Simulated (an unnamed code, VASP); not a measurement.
# TlCl: VASP beside the unnamed code

Aim: how closely do two programs agree when they are given the same cell, functional and k mesh? The cell is taken from a series of VASP runs on this material, whose earlier steps may have relaxed, scaled or displaced it; both programs get it as it stands. Other levels of theory on this material are compared in a session of their own.

Program: the unnamed code. Level of theory: plane waves, with VASP 6.6.1 beside it; single point at LDA. Results are calculated unless marked as measured.

### 1. Set-up

Symmetry: Fm-3m, No. 225, cubic system. Conventional cell: a = 6.439 Å, b = 6.439 Å, c = 6.439 Å, α = 90.00°, β = 90.00°, γ = 90.00°. Tl has 6 Cl at 3.22 Å nearest. Nearest to Cl lie 6 Tl at 3.22 Å. Farther neighbours and most contacts between anions are not listed.

### 2. The unnamed code: single point, LDA

The unnamed code runs on its default PAW (the set named soft_2) files.

A single point gives forces, pressure and levels at one fixed geometry, so differences don't come from the geometry; what else differs is listed under the comparison.

File input.yaml:

```yaml
crystal:
  lattice:
    - [0.0, 3.219551, 3.219551]
    - [3.219551, 0.0, 3.219551]
    - [3.219551, 3.219551, 0.0]
  atoms:
    - { symbol: Tl, position: [0.0, 0.0, 0.0] }
    - { symbol: Cl, position: [0.5, 0.5, 0.5] }
hamiltonian:
  xc: lda
  pseudopotentials: { kind: paw }
kpoints:
  mp_grid: { grid: [8, 8, 8] }
scf:
  occupations: { method: gaussian, width: 0.02 }
  n_extra_bands: 4
output:
  forces: true
  stress: true
  eigenvalues: true
```

Launch:

```sh
> dft run input.yaml --threads 2 --pin off --max-ram 4608MiB --backend cpu --events-out ev --progress --plain --runs-dir out
```

Numbers of over 12 decimals in the logs are rounded to 6 here.

What it wrote:

```text
scf.n_extra_bands = 4 over 10 filled bands (N_el = 20.0): the run solves 14 bands
Engine: dft, aarch64-unknown-linux-gnu
Pseudopotentials: kind: paw
Pseudopotential: Tl, paw, valence charge 13, recommended cutoff 420 eV (normal), Tl.paw
Pseudopotential: Cl, paw, valence charge 7, recommended cutoff 420 eV (normal), Cl.paw
Functional definition: SPW92
  exchange = slater_x
  correlation = pw_c
Crystal: 2 atoms, lattice volume = 66.745 Å³
Basis set: ecut = 420 eV, 1291 PW (Γ)
Bands: 14, of which v1, the nominal top of the filled ones, is band 10 counted from 1 (9 counted from 0)
Symmetry: 48 space group operations
Space group: Fm-3m (ITA 225), of the structure as read, at distance tolerance 4.1e-5 Å
k-points: 29 of 512
Non-local potential: Tl, projectors of the file, l = 0: 2, l = 1: 2, l = 2: 2, l = 3: 1
Non-local potential: Cl, projectors of the file, l = 0: 2, l = 1: 2, l = 2: 2
PAW form: soft (Blöchl's): semilocal exchange-correlation on the pseudo side does not see the compensation charge
PAW frozen core: Tl, regenerated for the run's functional, and the local potential with it (the file was generated under x = pbe(κ = 0.804, μ = 0.219515), c = pbe(β = 0.066725))
PAW frozen core: Cl, regenerated for the run's functional, and the local potential with it (the file was generated under x = pbe(κ = 0.804, μ = 0.219515), c = pbe(β = 0.066725))
PAW one-centre angular grid: Tl, 590 points (default); XC on 64 Gauss nodes
PAW one-centre angular grid: Cl, 110 points (default); XC on 64 Gauss nodes
Initial density: superposition of atomic densities (neutral atoms: chi_scale 0, normalization atom), corrected by the library's trained network
Initial wavefunctions: pseudopotential atomic-orbital guess
Functional: x = slater, c = lda
SCF iter   1: F=—  HF=-12192.354434 eV  |F-HF|=—  |Δ(HF+E_count)|=         —  Δρ=6.07e-3  dr2=3.77e-2  ethr=1.77e-3  ⟨swp⟩=6.0  Hψ=2194  notcnv=0
preconditioner: auto → none  [insulator: Δε(μ)=2.040 eV  Ē_g=12.726 eV  σ=0.020 eV  W_gap=1.00  n_scr=14 (ndim 8)  ℏωp=20.3 eV  f_vac=0.074  D(μ)=0.00/eV (n_scr^D=0)  ε∞_Penn≈3.6]
SCF iter   2: F=—  HF=-12192.341480 eV  |F-HF|=—  |Δ(HF+E_count)|=   1.30e-2  Δρ=2.74e-3  dr2=3.98e-3  ethr=1.89e-4  ⟨swp⟩=2.2  Hψ=882  notcnv=0
SCF iter   3: F=—  HF=-12192.340276 eV  |F-HF|=—  |Δ(HF+E_count)|=   1.20e-3  Δρ=9.84e-4  dr2=4.86e-4  ethr=1.99e-5  ⟨swp⟩=2.0  Hψ=812  notcnv=0
SCF iter   4: F=—  HF=-12192.340123 eV  |F-HF|=—  |Δ(HF+E_count)|=   1.53e-4  Δρ=3.26e-4  dr2=4.68e-5  ethr=2.43e-6  ⟨swp⟩=1.0  Hψ=406  notcnv=0
SCF iter   5: F=—  HF=-12192.340112 eV  |F-HF|=—  |Δ(HF+E_count)|=   1.10e-5  Δρ=4.41e-5  dr2=7.56e-7  ethr=2.34e-7  ⟨swp⟩=2.2  Hψ=698  notcnv=0
SCF iter   6: F=-12192.340112 eV  HF=-12192.340112 eV  |F-HF|=2.83e-9  |Δ(HF+E_count)|=   1.51e-7  Δρ=3.34e-6  dr2=8.78e-9  ethr=5.00e-10  ⟨swp⟩=5.0  Hψ=1860  notcnv=0
SCF 1 converged in 6 iterations: F = -12192.340112 eV  dr2 = 8.78e-9
  greatest PAW one-centre occupation: 0.967 electrons in one spin orbital (limit 2), on the Tl atom at site 0 (counted from 0), in its partial waves of l = 2
SCF converged after 6 iterations
Free energy (F): -12192.340112 eV
Harris-Foulkes:  -12192.340112 eV  (|F-HF|=2.83e-9)
Internal energy: -12192.340112 eV  (E = F + TS)
E sigma→0 (E₀):  -12192.340112 eV
Fermi energy:    4.444134 eV
--- Per-component energies (eV) ---
  E_band       = -76.265753
  E_kinetic    = 490.715596
  E_local      = -1355.477702  (includes V_loc(G=0)·N_el)
  E_nonlocal   = 352.309277
  E_hartree    = 484.369730
  E_xc         = -333.996942
  E_vxc        = -263.163939  (∫ρ·V_xc dr)
  E_paw        = -10490.965052  (= ΣΔE_a)
  E_vpaw       = -269.391144  (= ΣTr[D̂ρ^β])
  E_aug_tail   = 0.000132  (compensation charges beyond the density's cutoff)
  E_ewald      = -1339.344082
  E_core_change = 0.048931  (= ΣΔE_core)
  E_smearing   = -0.000000  (= −TS)
  E_closure    = -0.000000  (closes the sum)
  Σ components = -12192.340112   (vs F -12192.340112, Δ=0.00e0)
--- Forces (eV/Å), atoms counted from 1 ---
  atom   1  Tl    -0.00000000     0.00000000     0.00000000
  atom   2  Cl     0.00000000    -0.00000000    -0.00000000
  max |Σ_I F_I| component: 6.97e-30 eV/Å
--- Stress (GPa, compression-positive) ---
       -2.533027       0.000000      -0.000000
        0.000000      -2.533027       0.000000
       -0.000000       0.000000      -2.533027
  P = ⅓ Tr σ = -2.5330 GPa (-25.330 kbar)
--- Band table (eV; the first three rows and the last of 29) ---
  k-point 0: bands = [... 6 lower, -0.7951, 1.5565, 1.5565, 1.5565, 10.1158, 10.1158, 10.1158, 12.0619]
  k-point 1: bands = [... 6 lower, -0.9873, 1.5797, 1.5797, 1.8232, 8.9240, 9.6166, 9.6166, 11.8403]
  k-point 2: bands = [... 6 lower, -1.3529, 1.6386, 1.6386, 2.4081, 7.3083, 8.7883, 8.7883, 11.7394]
  k-point 28: bands = [... 6 lower, -0.8830, 0.6713, 0.6713, 2.4439, 7.5732, 8.2219, 8.2219, 12.9278]
```

Wall time 1.6 s (2 threads of Arm Neoverse N1, shared host); peak memory 0.29 GiB.

The run ends at a pressure of -2.53 GPa.

### 3. VASP: single point, LDA

The same cell, functional (in two slightly different forms), mesh and smearing now go to VASP, with its own data sets and cutoff.

Lines of VASP's logs that name or quote its potential files are left out.

File INCAR:

```
SYSTEM = TlCl
PREC = Accurate
ENCUT = 400
EDIFF = 1E-08
NELM = 100
ISMEAR = 0
SIGMA = 0.02
LREAL = .FALSE.
ALGO = Normal
GGA = CA
NBANDS = 16
LORBIT = 11
LWAVE = .FALSE.
LCHARG = .FALSE.
KPAR = 4
```

File POSCAR:

```
TlCl
1.0
    0.0000000000      3.2195510000      3.2195510000
    3.2195510000      0.0000000000      3.2195510000
    3.2195510000      3.2195510000      0.0000000000
Tl Cl
1 1
Direct
    0.0000000000      0.0000000000      0.0000000000
    0.5000000000      0.5000000000      0.5000000000
```

File KPOINTS:

```
Automatic mesh
0
Gamma
8 8 8
0 0 0
```

File KPOINTS_OPT:

```
points round the band edges
26
Reciprocal
  0.5000000000   0.0000000000   0.0000000000 1
  0.5000000000   0.0000000000   0.0000000000 1
  0.5000000000  -0.0040992596  -0.0040992596 1
  0.5000000000   0.0040992596   0.0040992596 1
  0.4959007404   0.0000000000  -0.0040992596 1
  0.5040992596   0.0000000000   0.0040992596 1
  0.4959007404  -0.0040992596   0.0000000000 1
  0.5040992596   0.0040992596   0.0000000000 1
  0.5000000000  -0.0153722237  -0.0153722237 1
  0.5000000000   0.0153722237   0.0153722237 1
  0.4846277763   0.0000000000  -0.0153722237 1
  0.5153722237   0.0000000000   0.0153722237 1
  0.4846277763  -0.0153722237   0.0000000000 1
  0.5153722237   0.0153722237   0.0000000000 1
  0.5000000000  -0.0040992596  -0.0040992596 1
  0.5000000000   0.0040992596   0.0040992596 1
  0.4959007404   0.0000000000  -0.0040992596 1
  0.5040992596   0.0000000000   0.0040992596 1
  0.4959007404  -0.0040992596   0.0000000000 1
  0.5040992596   0.0040992596   0.0000000000 1
  0.5000000000  -0.0153722237  -0.0153722237 1
  0.5000000000   0.0153722237   0.0153722237 1
  0.4846277763   0.0000000000  -0.0153722237 1
  0.5153722237   0.0000000000   0.0153722237 1
  0.4846277763  -0.0153722237   0.0000000000 1
  0.5153722237   0.0153722237   0.0000000000 1
```

Potentials, in the order of the species: Tl_d and Cl (LDA family, release 64).

Launch:

```sh
> mpirun -np 4 vasp_std
```

What it wrote:

```text
[banner, memory and clock lines left out]
running    4 mpi-ranks, on    1 nodes
 distrk:  each k-point on    1 cores,    4 groups
 distr:  one band on    1 cores,    1 groups

 POSCAR found type information on POSCAR TlCl
 POSCAR found :  2 types and       2 ions
 LDA part: xc-table for (Slater(with rela. corr.)+CA(PZ))
 , standard interpolation
 POSCAR, INCAR and KPOINTS ok, starting setup
 FFT: planning ... GRIDC
 FFT: planning ... GRID_SOFT
 FFT: planning ... GRID
 WAVECAR not read
 entering main loop
       N       E                     dE             d eps       ncg     rms          rms(c)
DAV:   1     0.827437686551E+02    0.82744E+02   -0.86165E+03   976   0.869E+02
DAV:   2    -0.389652246519E+01   -0.86640E+02   -0.84662E+02  1128   0.203E+02
DAV:   3    -0.721881256035E+01   -0.33223E+01   -0.33179E+01  1152   0.366E+01
DAV:   4    -0.724216619744E+01   -0.23354E-01   -0.23352E-01  1280   0.356E+00
DAV:   5    -0.724255662234E+01   -0.39042E-03   -0.39042E-03  1192   0.416E-01    0.326E+00
DAV:   6    -0.691739496101E+01    0.32516E+00   -0.75744E-01  1136   0.420E+00    0.206E+00
DAV:   7    -0.689781933108E+01    0.19576E-01   -0.10683E-01  1144   0.143E+00    0.116E+00
DAV:   8    -0.689466932355E+01    0.31500E-02   -0.16428E-02  1160   0.841E-01    0.227E-01
DAV:   9    -0.689417972476E+01    0.48960E-03   -0.28898E-03  1176   0.258E-01    0.840E-02
DAV:  10    -0.689428309665E+01   -0.10337E-03   -0.32782E-04  1168   0.936E-02    0.225E-02
DAV:  11    -0.689426553449E+01    0.17562E-04   -0.12522E-04  1144   0.509E-02    0.102E-02
DAV:  12    -0.689426593016E+01   -0.39567E-06   -0.82816E-06  1176   0.163E-02    0.945E-03
DAV:  13    -0.689426582827E+01    0.10188E-06   -0.16128E-06  1304   0.703E-03    0.294E-03
DAV:  14    -0.689426585668E+01   -0.28411E-07   -0.14729E-07  1160   0.232E-03    0.729E-04
DAV:  15    -0.689426584729E+01    0.93949E-08   -0.37466E-08  1112   0.107E-03
   1 F= -.68942658E+01 E0= -.68942658E+01  d E =-.138774E-15
 Start KPOINTS_OPT (optional k-point list driver)
k-point batch [1-26\26]
       N       E                     dE             ncg
DAV:   1    -0.709472285253E+03   -0.13068E+05      896
DAV:   2    -0.284115869040E+04   -0.21317E+04     1016
DAV:   3    -0.292577499019E+04   -0.84616E+02      936
DAV:   4    -0.292636562375E+04   -0.59063E+00     1200
DAV:   5    -0.292637281941E+04   -0.71957E-02     1000
DAV:   6    -0.292637298574E+04   -0.16634E-03     1184
DAV:   7    -0.292637299034E+04   -0.45917E-05     1104
DAV:   8    -0.292637299048E+04   -0.14415E-06     1200
DAV:   9    -0.292637299048E+04   -0.33560E-08      920
```

From OUTCAR (step 3):

```text
ion  position               nearest neighbor table
   1  0.000  0.000  0.000-   2 3.22   2 3.22   2 3.22   2 3.22   2 3.22   2 3.22
   2  0.500  0.500  0.500-   1 3.22   1 3.22   1 3.22   1 3.22   1 3.22   1 3.22

  LATTYP: Found a face centered cubic cell.
 ALAT       =     6.4391020000

 Subroutine GETGRP returns: Found 48 space group operations
 (whereof 48 operations were pure point group operations)

The static configuration has the point symmetry O_h .

 Found     29 irreducible k-points:

   k-points           NKPTS =     29   k-points in BZ     NKDIM =     29   number of bands    NBANDS=     16

   dimension x,y,z NGX =    30 NGY =   30 NGZ =   30
   dimension x,y,z NGXF=    60 NGYF=   60 NGZF=   60

   ENCUT  =  400.0 eV  29.40 Ry    5.42 a.u.   7.43  7.43  7.43*2*pi/ulx,y,z

   NELECT =      20.0000    total number of electrons

 k-points in reciprocal lattice and weights: Automatic mesh
   0.00000000  0.00000000  0.00000000       0.002
   0.12500000  0.00000000  0.00000000       0.016
   0.25000000  0.00000000  0.00000000       0.016
   0.37500000  0.00000000  0.00000000       0.016
   0.50000000  0.00000000  0.00000000       0.008
   0.12500000  0.12500000  0.00000000       0.012
   0.25000000  0.12500000  0.00000000       0.047
   0.37500000  0.12500000  0.00000000       0.047
   0.50000000  0.12500000  0.00000000       0.047
[...]
-0.37500000  0.50000000  0.12500000       0.023
  -0.25000000  0.50000000  0.25000000       0.012

 average (electrostatic) potential at core
       1 -86.6604       2 -96.7971

 E-fermi :   1.4427

 k-point     1 :       0.0000    0.0000    0.0000
  band No.  band energies     occupation
    ...
      6      -8.4111      2.00000
      7      -2.8002      2.00000
      8      -0.4937      2.00000
      9      -0.4937      2.00000
     10      -0.4937      2.00000
     11       8.0754      0.00000
     12       8.0754      0.00000
     13       8.0754      0.00000
     14      10.0627      0.00000
     15      10.0627      0.00000
    ...

 k-point     2 :       0.1250    0.0000    0.0000
  band No.  band energies     occupation
    ...
      6      -8.4130      2.00000
      7      -2.9976      2.00000
      8      -0.4705      2.00000
      9      -0.4705      2.00000
     10      -0.2211      2.00000
     11       6.8873      0.00000
     12       7.5799      0.00000
     13       7.5799      0.00000
     14       9.8203      0.00000
     15      10.3737      0.00000
    ...

 k-point     3 :       0.2500    0.0000    0.0000
  band No.  band energies     occupation
    ...
      6      -8.4016      2.00000
      7      -3.3705      2.00000
      8      -0.4119      2.00000
      9      -0.4119      2.00000
     10       0.3729      2.00000
     11       5.2701      0.00000
     12       6.7530      0.00000
     13       6.7530      0.00000
     14       9.7098      0.00000
     15      11.0808      0.00000
    ...

  Total       -1.0690399     -1.0690399     -1.0690399     -0.0000000     -0.0000000      0.0000000
  in kB      -25.6618866    -25.6618866    -25.6618866     -0.0000000     -0.0000000      0.0000000
  external PRESSURE =     -25.6618866 kB  Pullay stress =       0.0000000 kB

  energy-cutoff  :      400.00
  volume of cell :       66.74
      direct lattice vectors                 reciprocal lattice vectors
     0.000000000  3.219551000  3.219551000    -0.155301158  0.155301158  0.155301158
     3.219551000  0.000000000  3.219551000     0.155301158 -0.155301158  0.155301158
     3.219551000  3.219551000  0.000000000     0.155301158  0.155301158 -0.155301158

 POSITION                                       TOTAL-FORCE (eV/Angst)
 -----------------------------------------------------------------------------------
      0.00000      0.00000      0.00000         0.000000      0.000000      0.000000
      3.21955      3.21955      3.21955        -0.000000     -0.000000     -0.000000
 -----------------------------------------------------------------------------------
    total drift:                                0.000000      0.000000      0.000000

  FREE ENERGIE OF THE ION-ELECTRON SYSTEM (eV)
  ---------------------------------------------------
  free  energy   TOTEN  =        -6.8942658473 eV

  energy  without entropy=       -6.8942658473  energy(sigma->0) =       -6.89426585

 total charge
# of ion       s       p       d       tot
------------------------------------------
    1        1.309   0.126   9.660  11.095
    2        1.599   3.460   0.000   5.059
--------------------------------------------------
tot          2.908   3.586   9.660  16.154

[... 3 further parts left out ...]
```

The run ends at a pressure of -2.57 GPa.

### 4. Side by side

Known differences besides the potentials themselves: the two LDA forms differ slightly; the cutoff is 420 eV in the unnamed code and 400 eV in VASP; VASP's log shows a relativistic correction to its local exchange, the unnamed code's none. Total energies have different zeros and are not compared.

Both answers:

```
              quantity  unnamed  VASP  difference
        pressure (GPa)   -2.53  -2.57       +0.03
gap on the k mesh (eV)   2.168  2.144      +0.024
```

A gap on the mesh is an upper bound, since the band edges may lie between its points; neither run holds spin-orbit coupling, which can move the band edges of a compound of Tl. The unnamed code's pressure holds a Pulay correction of 0.01 GPa; VASP's holds none.

### 5. Summary of results

| Item | Value |
| --- | --- |
| difference in gap on the k mesh (single point, LDA) | 0.024 eV |

In words: The difference in gap on the k mesh is 0.024 eV (single point, LDA), within the 0.08 eV picked in this series as the mark of a large difference. 6 further runs of this series are not shown here. How closely two codes agree says nothing of how well the functional describes the real material.

[Lines on the potential files, build, host, timing and source positions are cut from VASP's logs without a mark.]

[Logs are printed without paths, hosts, clocks, repeated set-up lines and the standing remarks that a program may print on its own settings, such as how far it seeks lower states.]

[Hosts, paths, dates, database ids (printed as entryN), source tags and the programs' standing remarks are cut or masked in the printed files.]
